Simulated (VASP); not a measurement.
# GeRh (P2_13) in VASP: relaxation of cell and atoms with PBEsol

Aim: the relaxation of cell and atoms of GeRh with PBEsol.

All numbers are computed with VASP 6.6.1; they aren't measurements. Logs are shortened: lines on timing, memory, paths and dates and some standing lists are left out, and cuts for length are marked.

## (1) The cell of the first run

It takes space group P2_13 (No. 198, cubic). The conventional cell has a = 4.908 Å, b = 4.908 Å, c = 4.908 Å, α = 90.00°, β = 90.00°, γ = 90.00°. Within 3.2 Å of Ge (site symmetry 3) lie 7 Rh at 2.42 to 2.90 Å and 6 Ge at 3.06 Å. Rh (site symmetry 3) has 7 Ge at 2.42 to 2.90 Å and 6 Rh at 3.01 Å within 3.2 Å.

## (2) Relaxation of cell and atoms, PBEsol

The input, INCAR:

```
PREC = Accurate
ENCUT = 600
EDIFF = 1E-7
ISMEAR = 1
SIGMA = 0.15
LREAL = False
LASPH = True
NELM = 60
ALGO = Normal
ISIF = 3
LWAVE = False
LCHARG = False
GGA = PS
IBRION = 2
NSW = 80
EDIFFG = -0.02
```

The input, KPOINTS:

```
regular mesh
0
Gamma
  5 5 5
```

The input, POSCAR:

```
GeRh
1.0
    4.9083890000      0.0000000000      0.0000000000
    0.0000000000      4.9083890000      0.0000000000
    0.0000000000      0.0000000000      4.9083890000
Ge Rh
4 4
Direct
    0.1662820000      0.3337180000      0.6662820000
    0.3337180000      0.6662820000      0.1662820000
    0.6662820000      0.1662820000      0.3337180000
    0.8337180000      0.8337180000      0.8337180000
    0.8822090000      0.6177910000      0.3822090000
    0.6177910000      0.3822090000      0.8822090000
    0.3822090000      0.8822090000      0.6177910000
    0.1177910000      0.1177910000      0.1177910000
```

Potentials or basis: VASP PAW PBE potentials, release 64 (Ge_d, Rh_pv).

On the command line:

```bash
$ cat potpaw_PBE.64/Ge_d/POTCAR potpaw_PBE.64/Rh_pv/POTCAR > POTCAR
$ mpirun -np 1 vasp_std > vasp.out
```

OUTCAR:

```text
PREC = Accurate
   ENCUT = 600
   EDIFF = 1E-7
   ISMEAR = 1
   LREAL = False
   LASPH = True
   NELM = 60
   ISIF = 3
   GGA = PS
   IBRION = 2
   NSW = 80
   EDIFFG = -0.02

 ion  position               nearest neighbor table
   1  0.166  0.334  0.666-   5 2.42   6 2.47   7 2.47   8 2.47   8 2.90   6 2.90   7 2.90
   2  0.334  0.666  0.166-   6 2.42   5 2.47   7 2.47   8 2.47   5 2.90   7 2.90   8 2.90
   3  0.666  0.166  0.334-   7 2.42   6 2.47   5 2.47   8 2.47   6 2.90   8 2.90   5 2.90
   4  0.834  0.834  0.834-   8 2.42   6 2.47   7 2.47   5 2.47   7 2.90   5 2.90   6 2.90
   5  0.882  0.618  0.382-   1 2.42   2 2.47   3 2.47   4 2.47   4 2.90   2 2.90   3 2.90   8 3.01
                             6 3.01   6 3.01   8 3.01   7 3.01   7 3.01
   6  0.618  0.382  0.882-   2 2.42   1 2.47   3 2.47   4 2.47   1 2.90   3 2.90   4 2.90   8 3.01
                             5 3.01   5 3.01   7 3.01   7 3.01   8 3.01
   7  0.382  0.882  0.618-   3 2.42   2 2.47   1 2.47   4 2.47   2 2.90   4 2.90   1 2.90   8 3.01
                             8 3.01   5 3.01   6 3.01   6 3.01   5 3.01
   8  0.118  0.118  0.118-   4 2.42   2 2.47   3 2.47   1 2.47   3 2.90   1 2.90   2 2.90   5 3.01
                             6 3.01   7 3.01   7 3.01   5 3.01   6 3.01

  LATTYP: Found a simple cubic cell.
 ALAT       =     4.9083890000

  Lattice vectors:

 A1 = (   4.9083890000,   0.0000000000,   0.0000000000)
 A2 = (   0.0000000000,   4.9083890000,   0.0000000000)
 A3 = (   0.0000000000,   0.0000000000,   4.9083890000)

Analysis of symmetry for initial positions (statically):
=====================================================================
 Subroutine PRICEL returns:
 Original cell was already a primitive cell.

 Routine SETGRP: Setting up the symmetry group for a
 simple cubic supercell.

 Subroutine GETGRP returns: Found 12 space group operations
 (whereof  3 operations were pure point group operations)
 out of a pool of 48 trial point group operations.

The static configuration has the point symmetry C_3 .
 The point group associated with its full space group is T   .

Analysis of symmetry for dynamics (positions and initial velocities):
=====================================================================
 Subroutine PRICEL returns:
 Original cell was already a primitive cell.

 Routine SETGRP: Setting up the symmetry group for a
 simple cubic supercell.

 Subroutine GETGRP returns: Found 12 space group operations
 (whereof  3 operations were pure point group operations)
 out of a pool of 48 trial point group operations.

The dynamic configuration has the point symmetry C_3 .
 The point group associated with its full space group is T   .

 Subroutine INISYM returns: Found 12 space group operations
 (whereof  3 operations are pure point group operations),
 and found     1 'primitive' translations

----------------------------------------------------------------------------------------

                                     Primitive cell

  volume of cell :     118.2543

  direct lattice vectors                    reciprocal lattice vectors
     4.908389000  0.000000000  0.000000000     0.203732834  0.000000000  0.000000000
     0.000000000  4.908389000  0.000000000     0.000000000  0.203732834  0.000000000
     0.000000000  0.000000000  4.908389000     0.000000000  0.000000000  0.203732834

  length of vectors
     4.908389000  4.908389000  4.908389000     0.203732834  0.203732834  0.203732834

  position of ions in fractional coordinates (direct lattice)
     0.166282000  0.333718000  0.666282000
     0.333718000  0.666282000  0.166282000
     0.666282000  0.166282000  0.333718000
     0.833718000  0.833718000  0.833718000
     0.882209000  0.617791000  0.382209000
     0.617791000  0.382209000  0.882209000
     0.382209000  0.882209000  0.617791000
     0.117791000  0.117791000  0.117791000

  ion indices of the primitive-cell ions
   primitive index   ion index
                 1           1
                 2           2
                 3           3
                 4           4
                 5           5
                 6           6
                 7           7
                 8           8

----------------------------------------------------------------------------------------

 KPOINTS: regular mesh

Automatic generation of k-mesh.
 Grid dimensions read from file:
 generate k-points for:    5    5    5

 Generating k-lattice:

  Cartesian coordinates                     Fractional coordinates (reciprocal lattice)
     0.040746567  0.000000000  0.000000000     0.200000000  0.000000000  0.000000000
     0.000000000  0.040746567  0.000000000     0.000000000  0.200000000  0.000000000
     0.000000000  0.000000000  0.040746567     0.000000000  0.000000000  0.200000000

  Length of vectors
     0.040746567  0.040746567  0.040746567

  Shift w.r.t. Gamma in fractional coordinates (k-lattice)
     0.000000000  0.000000000  0.000000000

 Subroutine IBZKPT returns following result:
 ===========================================

 Found     11 irreducible k-points:

 Following reciprocal coordinates:
            Coordinates               Weight
  0.000000  0.000000  0.000000      1.000000
  0.200000  0.000000  0.000000      6.000000
  0.400000  0.000000  0.000000      6.000000
  0.200000  0.200000  0.000000     12.000000
  0.400000  0.200000  0.000000     12.000000
 -0.200000  0.400000  0.000000     12.000000
  0.400000  0.400000  0.000000     12.000000
  0.200000  0.200000  0.200000      8.000000
  0.400000  0.200000  0.200000     24.000000
  0.400000  0.400000  0.200000     24.000000
  0.400000  0.400000  0.400000      8.000000
   k-points           NKPTS =     11   k-points in BZ     NKDIM =     11   number of bands    NBANDS=     69
   number of dos      NEDOS =    301   number of ions     NIONS =      8
   total plane-waves  NPLWV =  64000
   dimension x,y,z NGX =    40 NGY =   40 NGZ =   40
   dimension x,y,z NGXF=    80 NGYF=   80 NGZF=   80
   ions per type =               4   4
   NGX,Y,Z   is equivalent  to a cutoff of  13.55, 13.55, 13.55 a.u.
   NGXF,Y,Z  is equivalent  to a cutoff of  27.10, 27.10, 27.10 a.u.
 SYSTEM =  unknown system
   PREC   = accura    normal or accurate (medium, high low for compatibility)
   ISTART =      0    job   : 0-new  1-cont  2-samecut
   ICHARG =      2    charge: 1-file 2-atom 10-const
   ISPIN  =      1    spin polarized calculation?
   LNONCOLLINEAR =      F non collinear calculations
   LSORBIT =      F    spin-orbit coupling
   LASPH  =      T    aspherical Exc in radial PAW
   ENCUT  =  600.0 eV  44.10 Ry    6.64 a.u.   9.80  9.80  9.80*2*pi/ulx,y,z
   NELM   =     60;   NELMIN=  2; NELMDL= -5     # of ELM steps
   EDIFF  = 0.1E-06   stopping-criterion for ELM
   LREAL  =      F    real-space projection
   EDIFFG = -.2E-01   stopping-criterion for IOM
   NSW    =     80    number of steps for IOM
   IBRION =      2    ionic relax: 0-MD 1-quasi-New 2-CG
   NFREE  =      1    steps in history (QN), initial steepest desc. (CG)
   ISIF   =      3    stress and relaxation
   ISYM   =      2    0-nonsym 1-usesym 2-fastsym
   POTIM  = 0.5000    time-step for ionic-motion
   TEBEG  =    0.0;   TEEND  =   0.0 temperature during run
   PSTRESS=    0.0 pullay stress
   NELECT =     116.0000    total number of electrons
   NUPDOWN=      -1.0000    fix difference up-down
   EMIN   =  10.00;   EMAX   =-10.00  energy-range for DOS
   EFERMI =   0.00;   METHOD = LEGACY
   ISMEAR =     1;   SIGMA  =   0.15  broadening in eV -4-tet -1-fermi 0-gaus
   EFERMI_NEDOS =   21; number of points for ismear=-14 and -15
   IALGO  =     38    algorithm
   IMIX   =      4    mixing-type and parameters
     AMIX     =   0.40;   BMIX     =  1.00
     AMIX_MAG =   1.60;   BMIX_MAG =  1.00
  volume/ion in A,a.u.               =      14.78        99.75
  Fermi-wavevector in a.u.,A,eV,Ry     =   1.626629  3.073883 35.999955  2.645922
  Thomas-Fermi vector in A             =   2.719557
   LORBIT       =      0    0 simple, 1 ext, 2 COOP (PROOUT), +10 PAW based schemes
   GGA     = PS    functional components
   LHFCALC =     F    Hartree Fock is set to
   AEXX    =    0.0000 exact exchange contribution
   IVDW    =     0    specifies the selected vdW correction
   LEPSILON=     F    determine dielectric tensor
   LRPA    =     F    only Hartree local field effects (RPA)
 conjugate gradient relaxation of ions
 non-spin polarized calculation
 Methfessel and Paxton  Order N= 1 SIGMA  =   0.15
  energy-cutoff  :      600.00
  volume of cell :      118.25
 maximum number of plane-waves:      3975
 NGX is ok and might be reduce to    40
   NGX = 19   NGY = 19   NGZ = 19

--------------------------------------- Ionic step        1  -------------------------------------------

 number of electron     115.9999967 magnetization

 Free energy of the ion-electron system (eV)
  ---------------------------------------------------
  ext. energy  EPLUGINS =         0.00000000
  ---------------------------------------------------
  free energy    TOTEN  =       -56.65679670 eV

  energy without entropy =      -56.65858722  energy(sigma->0) =      -56.65739354

 E-fermi :   9.9816     XC(G=0): -13.1604

 val. band max:        9.9440258735   @ k =   0.4000   0.4000   0.0000
 cond. band min:      10.0177039456   @ k =   0.4000   0.4000   0.4000
 fundamental gap:      0.0736780721
 Fermi energy:         9.9816014562

 k-point     1 :       0.0000    0.0000    0.0000
  band No.  band energies     occupation
      1     -36.4027      2.00000
      2     -36.4027      2.00000
      3     -36.4027      2.00000
      4     -36.3901      2.00000
      5     -36.3901      2.00000
      6     -36.3901      2.00000
[... 900 lines left out ...]
  FREE ENERGIE OF THE ION-ELECTRON SYSTEM (eV)
  ---------------------------------------------------
  free  energy   TOTEN  =       -56.6729775691 eV

  energy  without entropy=      -56.6745188853  energy(sigma->0) =      -56.67349134

[... ionic steps 4 to 7 ...]

--------------------------------------- Ionic step        8  -------------------------------------------

 number of electron     116.0000023 magnetization

------------------------ aborting loop because EDIFF is reached ----------------------------------------

  FORCE on cell =-STRESS in cart. coord.  units (eV):
  Direction    XX          YY          ZZ          XY          YZ          ZX
  --------------------------------------------------------------------------------------
  -------------------------------------------------------------------------------------
  Total       -0.4436841     -0.4436841     -0.4436841      0.0000000      0.0000000      0.0000000
  in kB       -6.2260224     -6.2260224     -6.2260224      0.0000000      0.0000000      0.0000000
  external PRESSURE =      -6.2260224 kB  Pullay stress =       0.0000000 kB
[... 69 lines left out ...]
  energy  without entropy=      -56.7086722766  energy(sigma->0) =      -56.70886899

--------------------------------------- Ionic step       10  -------------------------------------------

 number of electron     116.0000030 magnetization

 Free energy of the ion-electron system (eV)
  ---------------------------------------------------
  ext. energy  EPLUGINS =         0.00000000
  ---------------------------------------------------
  free energy    TOTEN  =       -56.71968946 eV

  energy without entropy =      -56.72010778  energy(sigma->0) =      -56.71982890

 E-fermi :  10.6436     XC(G=0): -13.4131

 val. band max:       10.5850568551   @ k =   0.4000   0.4000   0.0000
 cond. band min:      10.6942919809   @ k =   0.4000   0.4000   0.4000
 fundamental gap:      0.1092351259
 Fermi energy:        10.6435720362

 k-point     1 :       0.0000    0.0000    0.0000
  band No.  band energies     occupation
      1     -35.8491      2.00000
      2     -35.8491      2.00000
      3     -35.8491      2.00000
      4     -35.8210      2.00000
      5     -35.8210      2.00000
      6     -35.8210      2.00000
[... 816 lines left out ...]
  FREE ENERGIE OF THE ION-ELECTRON SYSTEM (eV)
  ---------------------------------------------------
  free  energy   TOTEN  =       -56.7196894635 eV

  energy  without entropy=      -56.7201077751  energy(sigma->0) =      -56.71982890

 reached required accuracy - stopping structural energy minimisation
```

Run time: 13 min. Hardware: 1 thread of Intel Xeon Platinum 8259CL at 2.50GHz (Skylake/Cascade Lake), shared host; peak memory 0.29 GiB.

What came out:

```
Free energy                           : -56.7197 eV
Relaxed volume                        : 14.22 Å³/atom
Relaxed cell                          : a = 4.846 Å, b = 4.846 Å, c = 4.846 Å, α = 90.00°, β = 90.00°, γ = 90.00°
Space group after relaxing (to 0.1 Å) : P2_13 (No. 198)
Energy gained by relaxing             : 7.9 meV/atom
Ionic steps                           : 10
Pressure after relaxing               : 0.1 GPa
Largest force after relaxing          : 0.012 eV/Å
Band gap on the k mesh                : zero (bands 58 and 59 overlap by 0.12 eV)
```

Forces in eV/Å, atoms in the order of the input:
```
Ge   0.007 -0.007  0.007
Ge  -0.007  0.007  0.007
Ge   0.007  0.007 -0.007
Ge  -0.007 -0.007 -0.007
Rh  -0.001  0.001 -0.001
Rh   0.001 -0.001 -0.001
Rh  -0.001 -0.001  0.001
Rh   0.001  0.001  0.001
```

The path:
```csv
step,energy change (eV),largest force (eV/Å),pressure (GPa),volume (Å³)
1,0.0000,0.1007,-2.77,118.25
2,0.0167,0.3789,4.65,113.94
3,-0.0162,0.2119,0.17,116.45
4,-0.0253,0.1905,0.13,116.19
5,-0.0455,0.1388,0.10,115.39
6,-0.0577,0.1668,0.38,113.80
7,-0.0552,0.0819,-1.92,114.69
8,-0.0615,0.0757,-0.62,114.18
9,-0.0522,0.1759,2.06,112.62
10,-0.0629,0.0117,0.05,113.77
```

Final structure:
```
CELL_PARAMETERS angstrom
4.84552 0.00000 0.00000
0.00000 4.84552 0.00000
0.00000 0.00000 4.84552
ATOMIC_POSITIONS crystal
Ge 0.16153 0.33847 0.66153
Ge 0.33847 0.66153 0.16153
Ge 0.66153 0.16153 0.33847
Ge 0.83847 0.83847 0.83847
Rh 0.86882 0.63118 0.36882
Rh 0.63118 0.36882 0.86882
Rh 0.36882 0.86882 0.63118
Rh 0.13118 0.13118 0.13118
```

Levels at points of the mesh, in eV from the Fermi level:
```csv
k point,band 56,band 57,band 58,band 59,band 60,band 61
"(0.00, 0.00, 0.00)",-1.15,-0.18,-0.18,-0.18,1.92,1.92
```

Caveat: the PAW data sets were made with another functional, which shifts forces and pressure a little.

The gap in the log of VASP goes by the Fermi energy; the results here count the filled bands.